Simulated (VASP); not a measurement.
# PbO₂: convergence, equation of state

PbO₂, P4_2/mnm (no. 136), 6 atoms in the cell. RevPBE; PAW potentials Pb_d, O (PBE set). VASP 6.6.1.

Wanted: equilibrium volume within 0.05 %; bulk modulus within 0.4 %.

What the run is for: equation of state; Accuracy asked: tight.

Caution: the series after EDIFF ran at its loose choice, so their scatter is partly unfinished convergence.

The series start from Plane-wave cutoff (eV): 520; k-point mesh: 5 × 5 × 7; Volumes: 5 from 0.92 to 1.08; Precision mode (PREC): Accurate; Electronic threshold (eV): 1e-6; Aspherical gradient terms in the spheres (LASPH): yes; Start of each volume: each volume from scratch. Each series keeps the choices made before it, and each single choice may use up half of a tolerance. Times cover all steps of a run.

## Plane-wave cutoff (eV)

| Plane-wave cutoff (eV) | Equilibrium volume (Å³/atom) | Bulk modulus (GPa) |
|---|---|---|
| 320 | 15.19 | 69.2 |
| 400 | 15.13 | 109.4 |
| 460 | 15.14 | 111.6 |
| 520 | 15.14 | 110.9 |
| 600 | 15.14 | 111.4 |
| 700 | 15.13 | 111.4 |
| 840 (reference) | 15.13 | 111.5 |

Chosen: 700, the loosest value from which every tighter one stays within half of the tolerance.

## k-point mesh

| k-point mesh | Equilibrium volume (Å³/atom) | Bulk modulus (GPa) |
|---|---|---|
| 2 × 2 × 2 | 15.42 | 112.6 |
| 2 × 2 × 3 | 15.26 | 114.7 |
| 3 × 3 × 4 | 15.15 | 114.8 |
| 4 × 4 × 5 | 15.13 | 113.2 |
| 5 × 5 × 7 | 15.13 | 111.4 |
| 6 × 6 × 8 | 15.15 | 109.5 |
| 7 × 7 × 10 (reference) | 15.15 | 111.5 |

Chosen: 7 × 7 × 10; the next looser run is off by more than half of the tolerance, so convergence isn't shown beyond this value.

## Volumes

| Volumes | Equilibrium volume (Å³/atom) | Bulk modulus (GPa) | Time (s) |
|---|---|---|---|
| 5 from 0.88 to 1.12 | 15.15 | 110.2 | 132 |
| 5 from 0.92 to 1.08 | 15.15 | 111.5 | 130 |
| 7 from 0.91 to 1.09 (reference) | 15.15 | 111.1 | 166 |

Chosen: 7 from 0.91 to 1.09; the one before it in the list is off by more than half of the tolerance.

## Precision mode (PREC)

| Precision mode (PREC) | Equilibrium volume (Å³/atom) | Bulk modulus (GPa) | Time (s) |
|---|---|---|---|
| SingleN | 15.14 | 111.2 | 73 |
| Normal | 15.15 | 111.1 | 82 |
| Accurate (reference) | 15.15 | 111.1 | 166 |

Chosen: Normal.

## Electronic threshold (eV)

| Electronic threshold (eV) | Equilibrium volume (Å³/atom) | Bulk modulus (GPa) |
|---|---|---|
| 0.001 | 15.15 | 111.1 |
| 0.0001 | 15.15 | 111.1 |
| 1e-5 | 15.15 | 111.1 |
| 1e-6 | 15.15 | 111.1 |
| 1e-7 (reference) | 15.15 | 111.1 |

Chosen: 0.001.

## Aspherical gradient terms in the spheres (LASPH)

| Aspherical gradient terms in the spheres (LASPH) | Equilibrium volume (Å³/atom) | Bulk modulus (GPa) | Time (s) |
|---|---|---|---|
| yes | 15.15 | 111.1 | 78 |
| no | 15.14 | 111.2 | 77 |

Chosen: yes; no other choice that stays within half of the tolerance saves 30 % of the time.

## Start of each volume

| Start of each volume | Equilibrium volume (Å³/atom) | Bulk modulus (GPa) | Time (s) |
|---|---|---|---|
| each volume from scratch | 15.15 | 111.1 | 78 |
| orbitals of the volume before (WAVECAR) | 15.15 | 111.1 | 46 |

Chosen: orbitals of the volume before (WAVECAR), the fastest of those that stay within half of the tolerance.

## All choices together

| Input | Equilibrium volume (Å³/atom) | Bulk modulus (GPa) | Time (s) |
|---|---|---|---|
| the program's defaults (naive) | 15.12 | 108.4 | 8.1 |
| chosen settings | 15.15 | 111.1 | 46 |
| reference settings throughout | 15.15 | 111.1 | 235 |

The chosen settings stay within the tolerance of the reference run, but the reference itself isn't shown to be converged in: k-point mesh.

## The input

INCAR:
```
GGA = RE
ISMEAR = 0
SIGMA = 0.03
LWAVE = True
LCHARG = False
ISIF = 2
NSW = 0
PREC = Normal
LASPH = True
LREAL = False
ALGO = Normal
EDIFF = 0.001
NELM = 120
GGA_COMPAT = False
ENCUT = 700
EFERMI = MIDGAP
KPAR = 8
```

KPOINTS:
```
Automatic mesh
0
Gamma
  7 7 10
  0 0 0
```

POSCAR.step1:
```
PbO2
1.0
    4.8403763931      0.0000000000      0.0000000000
    0.0000000000      4.8403763931      0.0000000000
    0.0000000000      0.0000000000      3.3034995676
Pb O
2 4
Direct
    0.5000000000      0.5000000000      0.5000000000
    0.0000000000      0.0000000000      0.0000000000
    0.6925710400      0.6925710400      0.0000000000
    0.8074289600      0.1925710400      0.5000000000
    0.1925710400      0.8074289600      0.5000000000
    0.3074289600      0.3074289600      0.0000000000
```

POSCAR.step2:
```
PbO2
1.0
    4.8929933022      0.0000000000      0.0000000000
    0.0000000000      4.8929933022      0.0000000000
    0.0000000000      0.0000000000      3.3394099850
Pb O
2 4
Direct
    0.5000000000      0.5000000000      0.5000000000
    0.0000000000      0.0000000000      0.0000000000
    0.6925710400      0.6925710400      0.0000000000
    0.8074289600      0.1925710400      0.5000000000
    0.1925710400      0.8074289600      0.5000000000
    0.3074289600      0.3074289600      0.0000000000
```

POSCAR.step3:
```
PbO2
1.0
    4.9445022801      0.0000000000      0.0000000000
    0.0000000000      4.9445022801      0.0000000000
    0.0000000000      0.0000000000      3.3745642524
Pb O
2 4
Direct
    0.5000000000      0.5000000000      0.5000000000
    0.0000000000      0.0000000000      0.0000000000
    0.6925710400      0.6925710400      0.0000000000
    0.8074289600      0.1925710400      0.5000000000
    0.1925710400      0.8074289600      0.5000000000
    0.3074289600      0.3074289600      0.0000000000
```

POSCAR.step4:
```
PbO2
1.0
    4.9949598700      0.0000000000      0.0000000000
    0.0000000000      4.9949598700      0.0000000000
    0.0000000000      0.0000000000      3.4090009600
Pb O
2 4
Direct
    0.5000000000      0.5000000000      0.5000000000
    0.0000000000      0.0000000000      0.0000000000
    0.6925710400      0.6925710400      0.0000000000
    0.8074289600      0.1925710400      0.5000000000
    0.1925710400      0.8074289600      0.5000000000
    0.3074289600      0.3074289600      0.0000000000
```

POSCAR.step5:
```
PbO2
1.0
    5.0444181347      0.0000000000      0.0000000000
    0.0000000000      5.0444181347      0.0000000000
    0.0000000000      0.0000000000      3.4427556400
Pb O
2 4
Direct
    0.5000000000      0.5000000000      0.5000000000
    0.0000000000      0.0000000000      0.0000000000
    0.6925710400      0.6925710400      0.0000000000
    0.8074289600      0.1925710400      0.5000000000
    0.1925710400      0.8074289600      0.5000000000
    0.3074289600      0.3074289600      0.0000000000
```

POSCAR.step6:
```
PbO2
1.0
    5.0929251309      0.0000000000      0.0000000000
    0.0000000000      5.0929251309      0.0000000000
    0.0000000000      0.0000000000      3.4758610905
Pb O
2 4
Direct
    0.5000000000      0.5000000000      0.5000000000
    0.0000000000      0.0000000000      0.0000000000
    0.6925710400      0.6925710400      0.0000000000
    0.8074289600      0.1925710400      0.5000000000
    0.1925710400      0.8074289600      0.5000000000
    0.3074289600      0.3074289600      0.0000000000
```

POSCAR.step7:
```
PbO2
1.0
    5.1405253210      0.0000000000      0.0000000000
    0.0000000000      5.1405253210      0.0000000000
    0.0000000000      0.0000000000      3.5083476565
Pb O
2 4
Direct
    0.5000000000      0.5000000000      0.5000000000
    0.0000000000      0.0000000000      0.0000000000
    0.6925710400      0.6925710400      0.0000000000
    0.8074289600      0.1925710400      0.5000000000
    0.1925710400      0.8074289600      0.5000000000
    0.3074289600      0.3074289600      0.0000000000
```

Commands (each step's output is kept before the next begins):
```
cat potpaw_PBE.64/Pb_d/POTCAR potpaw_PBE.64/O/POTCAR > POTCAR
cp POSCAR.step1 POSCAR
mpirun -np 8 vasp_std > vasp.out
cp POSCAR.step2 POSCAR
mpirun -np 8 vasp_std > vasp.out
cp POSCAR.step3 POSCAR
mpirun -np 8 vasp_std > vasp.out
cp POSCAR.step4 POSCAR
mpirun -np 8 vasp_std > vasp.out
cp POSCAR.step5 POSCAR
mpirun -np 8 vasp_std > vasp.out
cp POSCAR.step6 POSCAR
mpirun -np 8 vasp_std > vasp.out
cp POSCAR.step7 POSCAR
mpirun -np 8 vasp_std > vasp.out
```

Limits: Every volume keeps the cell's shape and the atoms' fractional positions, so the modulus is that of a clamped cell, stiffer than the relaxed one, above all in layered crystals.

The chosen input took VASP 6.6.1 46 s on 8 cores (Intel Xeon 6975P-C (Granite Rapids)), a shared host.

## An input that fails: cutoff far too low, on coarse grids (PREC = Low)

It runs to its end, but against the unchanged starting input it is off by 1.3 % in the equilibrium volume, 48 % in the bulk modulus.

Changes against the starting input:
```
(all steps)
- PREC = Accurate
- NELM = 120
- ENCUT = 520
+ PREC = Low
+ NELM = 52
+ ENCUT = 240
```
